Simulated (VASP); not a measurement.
# CsIrO3 (Pm-3m) in VASP: single point with r2SCAN

Aim: the single point of CsIrO3 with r2SCAN.

Everything below comes from runs of VASP 6.6.1. Logs are shortened: lines on timing, memory, paths and dates and some standing lists are left out, and cuts for length are marked.

### 1 The cell of the first run

It takes space group Pm-3m (No. 221, cubic). The conventional cell has a = 4.035 Å, b = 4.035 Å, c = 4.035 Å, α = 90.00°, β = 90.00°, γ = 90.00°. Cs (site symmetry m-3m) has 12 O at 2.85 Å and 8 Ir at 3.49 Å within 3.8 Å. Within 2.7 Å of Ir (site symmetry m-3m) lie 6 O at 2.02 Å. O (site symmetry 4/mmm) has 2 Ir at 2.02 Å within 2.7 Å.

### 2 Single point, r2SCAN

Contents of POSCAR:

```
CsIrO3
1.0
    4.0350263442      0.0000000000      0.0000000000
    0.0000000000      4.0350263442      0.0000000000
    0.0000000000      0.0000000000      4.0350263442
Cs Ir O
1 1 3
Direct
    0.0000000000      0.0000000000      0.0000000000
    0.5000000000      0.5000000000      0.5000000000
    0.5000000000      0.5000000000      0.0000000000
    0.5000000000      0.0000000000      0.5000000000
    0.0000000000      0.5000000000      0.5000000000
```

Contents of INCAR.step1:

```
SYSTEM = CsIrO3
PREC = Accurate ; ENCUT = 770
ISMEAR = -1 ; SIGMA = 0.01
LREAL = .False. ; LASPH = .True.
NELM = 120 ; NBANDS = 30
GGA = PE ; ALGO = Normal
EDIFF = 1E-5 ; LWAVE = .True.
LCHARG = .False. ; GGA_COMPAT = .False.
```

Contents of INCAR.step2:

```
SYSTEM = CsIrO3
PREC = Accurate ; ENCUT = 770
EDIFF = 1E-6 ; ISMEAR = -1
SIGMA = 0.01 ; LREAL = .False.
LASPH = .True. ; NELM = 120
ALGO = Normal ; ISIF = 2
LWAVE = .False. ; LCHARG = .False.
METAGGA = R2SCAN ; LMIXTAU = .True.
NBANDS = 30 ; ISTART = 1
GGA_COMPAT = .False.
```

Contents of KPOINTS:

```
regular mesh
0
Gamma
  7 7 7
  0 0 0
```

Potentials or basis: VASP PAW PBE potentials, release 64 (Cs_sv, Ir_sv_GW, O).

Launch:

```bash
> cat potpaw_PBE.64/Cs_sv/POTCAR potpaw_PBE.64/Ir_sv_GW/POTCAR potpaw_PBE.64/O/POTCAR > POTCAR
> cp INCAR.step1 INCAR
> mpirun -np 1 vasp_std > vasp.out
> cp INCAR.step2 INCAR
> mpirun -np 1 vasp_std > vasp.out
```

OUTCAR:

```text
SYSTEM = CsIrO3
   PREC = Accurate
   ENCUT = 770
   EDIFF = 1E-6
   ISMEAR = -1
   LREAL = .False.
   LASPH = .True.
   NELM = 120
   ISIF = 2
   METAGGA = R2SCAN
   ISTART = 1

 ion  position               nearest neighbor table
   1  0.000  0.000  0.000-
   2  0.500  0.500  0.500-   3 2.02   4 2.02   5 2.02   3 2.02   4 2.02   5 2.02
   3  0.500  0.500  0.000-   2 2.02   2 2.02
   4  0.500  0.000  0.500-   2 2.02   2 2.02
   5  0.000  0.500  0.500-   2 2.02   2 2.02

  LATTYP: Found a simple cubic cell.
 ALAT       =     4.0350263442

  Lattice vectors:

 A1 = (   4.0350263442,   0.0000000000,   0.0000000000)
 A2 = (   0.0000000000,   4.0350263442,   0.0000000000)
 A3 = (   0.0000000000,   0.0000000000,   4.0350263442)

Analysis of symmetry for initial positions (statically):
=====================================================================
 Subroutine PRICEL returns:
 Original cell was already a primitive cell.

 Routine SETGRP: Setting up the symmetry group for a
 simple cubic supercell.

 Subroutine GETGRP returns: Found 48 space group operations
 (whereof 48 operations were pure point group operations)
 out of a pool of 48 trial point group operations.

The static configuration has the point symmetry O_h .

Analysis of symmetry for dynamics (positions and initial velocities):
=====================================================================
 Subroutine PRICEL returns:
 Original cell was already a primitive cell.

 Routine SETGRP: Setting up the symmetry group for a
 simple cubic supercell.

 Subroutine GETGRP returns: Found 48 space group operations
 (whereof 48 operations were pure point group operations)
 out of a pool of 48 trial point group operations.

The dynamic configuration has the point symmetry O_h .

 Subroutine INISYM returns: Found 48 space group operations
 (whereof 48 operations are pure point group operations),
 and found     1 'primitive' translations

----------------------------------------------------------------------------------------

                                     Primitive cell

  volume of cell :      65.6960

  direct lattice vectors                    reciprocal lattice vectors
     4.035026344  0.000000000  0.000000000     0.247829857  0.000000000  0.000000000
     0.000000000  4.035026344  0.000000000     0.000000000  0.247829857  0.000000000
     0.000000000  0.000000000  4.035026344     0.000000000  0.000000000  0.247829857

  length of vectors
     4.035026344  4.035026344  4.035026344     0.247829857  0.247829857  0.247829857

  position of ions in fractional coordinates (direct lattice)
     0.000000000  0.000000000  0.000000000
     0.500000000  0.500000000  0.500000000
     0.500000000  0.500000000  0.000000000
     0.500000000  0.000000000  0.500000000
     0.000000000  0.500000000  0.500000000

  ion indices of the primitive-cell ions
   primitive index   ion index
                 1           1
                 2           2
                 3           3
                 4           4
                 5           5

----------------------------------------------------------------------------------------

 KPOINTS: regular mesh

Automatic generation of k-mesh.
 Grid dimensions read from file:
 generate k-points for:    7    7    7

 Generating k-lattice:

  Cartesian coordinates                     Fractional coordinates (reciprocal lattice)
     0.035404265  0.000000000  0.000000000     0.142857143  0.000000000  0.000000000
     0.000000000  0.035404265  0.000000000     0.000000000  0.142857143  0.000000000
     0.000000000  0.000000000  0.035404265     0.000000000  0.000000000  0.142857143

  Length of vectors
     0.035404265  0.035404265  0.035404265

  Shift w.r.t. Gamma in fractional coordinates (k-lattice)
     0.000000000  0.000000000  0.000000000

 Subroutine IBZKPT returns following result:
 ===========================================

 Found     20 irreducible k-points:

 Following reciprocal coordinates:
            Coordinates               Weight
  0.000000  0.000000  0.000000      1.000000
  0.142857  0.000000  0.000000      6.000000
  0.285714  0.000000  0.000000      6.000000
  0.428571  0.000000  0.000000      6.000000
  0.142857  0.142857  0.000000     12.000000
  0.285714  0.142857  0.000000     24.000000
[... 12 lines left out ...]
  0.428571  0.428571  0.285714     24.000000
  0.428571  0.428571  0.428571      8.000000
   k-points           NKPTS =     20   k-points in BZ     NKDIM =     20   number of bands    NBANDS=     30
   number of dos      NEDOS =    301   number of ions     NIONS =      5
   total plane-waves  NPLWV =  64000
   dimension x,y,z NGX =    40 NGY =   40 NGZ =   40
   dimension x,y,z NGXF=    80 NGYF=   80 NGZF=   80
   ions per type =               1   1   3
   NGX,Y,Z   is equivalent  to a cutoff of  16.48, 16.48, 16.48 a.u.
   NGXF,Y,Z  is equivalent  to a cutoff of  32.96, 32.96, 32.96 a.u.
 SYSTEM =  CsIrO3
   PREC   = accura    normal or accurate (medium, high low for compatibility)
   ISTART =      1    job   : 0-new  1-cont  2-samecut
   ICHARG =      0    charge: 1-file 2-atom 10-const
   ISPIN  =      1    spin polarized calculation?
   LNONCOLLINEAR =      F non collinear calculations
   LSORBIT =      F    spin-orbit coupling
   LASPH  =      T    aspherical Exc in radial PAW
   ENCUT  =  770.0 eV  56.59 Ry    7.52 a.u.   9.13  9.13  9.13*2*pi/ulx,y,z
   NELM   =    120;   NELMIN=  2; NELMDL=  0     # of ELM steps
   EDIFF  = 0.1E-05   stopping-criterion for ELM
   LREAL  =      F    real-space projection
   EDIFFG = 0.1E-04   stopping-criterion for IOM
   NSW    =      0    number of steps for IOM
   IBRION =     -1    ionic relax: 0-MD 1-quasi-New 2-CG
   NFREE  =      0    steps in history (QN), initial steepest desc. (CG)
   ISIF   =      2    stress and relaxation
   ISYM   =      2    0-nonsym 1-usesym 2-fastsym
   POTIM  = 0.5000    time-step for ionic-motion
   TEBEG  =    0.0;   TEEND  =   0.0 temperature during run
   PSTRESS=    0.0 pullay stress
   NELECT =      44.0000    total number of electrons
   NUPDOWN=      -1.0000    fix difference up-down
   EMIN   =  10.00;   EMAX   =-10.00  energy-range for DOS
   EFERMI =   0.00;   METHOD = LEGACY
   ISMEAR =    -1;   SIGMA  =   0.01  broadening in eV -4-tet -1-fermi 0-gaus
   EFERMI_NEDOS =   21; number of points for ismear=-14 and -15
   IALGO  =     38    algorithm
   IMIX   =      4    mixing-type and parameters
     AMIX     =   0.40;   BMIX     =  1.00
     AMIX_MAG =   1.60;   BMIX_MAG =  1.00
  volume/ion in A,a.u.               =      13.14        88.67
  Fermi-wavevector in a.u.,A,eV,Ry     =   1.432340  2.706729 27.913670  2.051597
  Thomas-Fermi vector in A             =   2.551978
   LORBIT       =      0    0 simple, 1 ext, 2 COOP (PROOUT), +10 PAW based schemes
   METAGGA = R2SCAN    functional components
   LHFCALC =     F    Hartree Fock is set to
   AEXX    =    0.0000 exact exchange contribution
   IVDW    =     0    specifies the selected vdW correction
   LEPSILON=     F    determine dielectric tensor
   LRPA    =     F    only Hartree local field effects (RPA)
 non-spin polarized calculation
  energy-cutoff  :      770.00
  volume of cell :       65.70
 maximum number of plane-waves:      3205
 NGX is ok and might be reduce to    40
   NGX = 19   NGY = 19   NGZ = 19

 number of electron      44.0000010 magnetization

 Free energy of the ion-electron system (eV)
  ---------------------------------------------------
  ext. energy  EPLUGINS =         0.00000000
  ---------------------------------------------------
  free energy    TOTEN  =       -99.78871475 eV

  energy without entropy =      -99.78759089  energy(sigma->0) =      -99.78815282

 E-fermi :   4.7205     XC(G=0): -12.4142

 val. band max:        4.6867995024   @ k =   0.4286   0.2857   0.1429
 cond. band min:       4.7510339753   @ k =   0.4286   0.4286   0.1429
 fundamental gap:      0.0642344729
 Fermi energy:         4.7204503160

 k-point     1 :       0.0000    0.0000    0.0000
  band No.  band energies     occupation
      1     -91.5349      2.00000
      2     -47.6298      2.00000
      3     -47.6298      2.00000
      4     -47.6297      2.00000
      5     -16.5900      2.00000
      6     -14.5595      2.00000
[... 22 lines left out ...]
     29      15.3354      0.00000
     30      15.3354      0.00000

 k-point     2 :       0.1429    0.0000    0.0000
  band No.  band energies     occupation
      1     -91.5349      2.00000
      2     -47.6312      2.00000
      3     -47.6297      2.00000
      4     -47.6297      2.00000
      5     -16.4768      2.00000
      6     -14.5553      2.00000
[... 22 lines left out ...]
     29      15.2539      0.00000
     30      15.4470      0.00000

 k-point     3 :       0.2857    0.0000    0.0000
  band No.  band energies     occupation
      1     -91.5349      2.00000
      2     -47.6345      2.00000
      3     -47.6295      2.00000
      4     -47.6295      2.00000
      5     -16.1598      2.00000
      6     -14.6863      2.00000
[... 22 lines left out ...]
     29      15.0754      0.00000
     30      15.6206      0.00000

 k-point     4 :       0.4286    0.0000    0.0000
  band No.  band energies     occupation
      1     -91.5349      2.00000
      2     -47.6371      2.00000
      3     -47.6294      2.00000
      4     -47.6294      2.00000
      5     -15.7126      2.00000
      6     -15.1078      2.00000
[... 22 lines left out ...]
     29      14.9364      0.00000
     30      15.6738      0.00000

 k-point     5 :       0.1429    0.1429    0.0000
  band No.  band energies     occupation
      1     -91.5349      2.00000
      2     -47.6312      2.00000
      3     -47.6311      2.00000
      4     -47.6296      2.00000
      5     -16.3662      2.00000
      6     -14.5501      2.00000
[... 22 lines left out ...]
     29      15.2632      0.00000
     30      15.5204      0.00000
[... 394 lines left out ...]
     29      15.2482      0.00000
     30      15.2482      0.00000

 k-point    18 :       0.4286    0.2857    0.2857
  band No.  band energies     occupation
      1     -91.5348      2.00000
      2     -47.6366      2.00000
      3     -47.6339      2.00000
      4     -47.6338      2.00000
      5     -15.1616      2.00000
      6     -14.5597      2.00000
[... 22 lines left out ...]
     29      15.0983      0.00000
     30      16.3822      0.00000

 k-point    19 :       0.4286    0.4286    0.2857
  band No.  band energies     occupation
      1     -91.5348      2.00000
      2     -47.6365      2.00000
      3     -47.6365      2.00000
      4     -47.6337      2.00000
      5     -14.9872      2.00000
      6     -14.4594      2.00000
[... 22 lines left out ...]
     29      15.7183      0.00000
     30      17.2480      0.00000

 k-point    20 :       0.4286    0.4286    0.4286
  band No.  band energies     occupation
      1     -91.5348      2.00000
      2     -47.6363      2.00000
      3     -47.6363      2.00000
      4     -47.6363      2.00000
      5     -14.9036      2.00000
      6     -14.2208      2.00000
[... 22 lines left out ...]
     29      17.1492      0.00000
     30      17.1493      0.00000

------------------------ aborting loop because EDIFF is reached ----------------------------------------

  FORCE on cell =-STRESS in cart. coord.  units (eV):
  Direction    XX          YY          ZZ          XY          YZ          ZX
  --------------------------------------------------------------------------------------
  -------------------------------------------------------------------------------------
  Total        0.1473244      0.1473244      0.1473244      0.0000000     -0.0000000     -0.0000000
  in kB        3.5929076      3.5929076      3.5929076      0.0000000     -0.0000000     -0.0000000
  external PRESSURE =       3.5929076 kB  Pullay stress =       0.0000000 kB

 VOLUME and BASIS-vectors are now :
 -----------------------------------------------------------------------------
  energy-cutoff  :      770.00
  volume of cell :       65.70
      direct lattice vectors                 reciprocal lattice vectors
     4.035026344  0.000000000  0.000000000     0.247829857  0.000000000  0.000000000
     0.000000000  4.035026344  0.000000000     0.000000000  0.247829857  0.000000000
     0.000000000  0.000000000  4.035026344     0.000000000  0.000000000  0.247829857

 POSITION                                       TOTAL-FORCE (eV/Angst)
 -----------------------------------------------------------------------------------
      0.00000      0.00000      0.00000         0.000000      0.000000      0.000000
      2.01751      2.01751      2.01751         0.000000      0.000000      0.000000
      2.01751      2.01751      0.00000         0.000000      0.000000      0.000000
      2.01751      0.00000      2.01751         0.000000      0.000000      0.000000
      0.00000      2.01751      2.01751         0.000000      0.000000      0.000000
 -----------------------------------------------------------------------------------
    total drift:                                0.000000      0.000000     -0.000000

  FREE ENERGIE OF THE ION-ELECTRON SYSTEM (eV)
  ---------------------------------------------------
  free  energy   TOTEN  =       -99.7887147537 eV

  energy  without entropy=      -99.7875908877  energy(sigma->0) =      -99.78815282
```

Wall time 2.7 min (1 thread of Intel Xeon Platinum 8488C (Sapphire Rapids), shared host); peak memory 0.31 GiB.

What came out:

```
Free energy            : -99.7887 eV
Pressure               : 0.4 GPa
Band gap on the k mesh : zero (bands 22 and 23 overlap by 2.26 eV)
```

Caveat: the PAW data sets were made with another functional, which shifts forces and pressure a little; spin-orbit coupling is left out, which moves the levels of the heavy elements.

The gap in the log of VASP goes by the Fermi energy; the results here count the filled bands.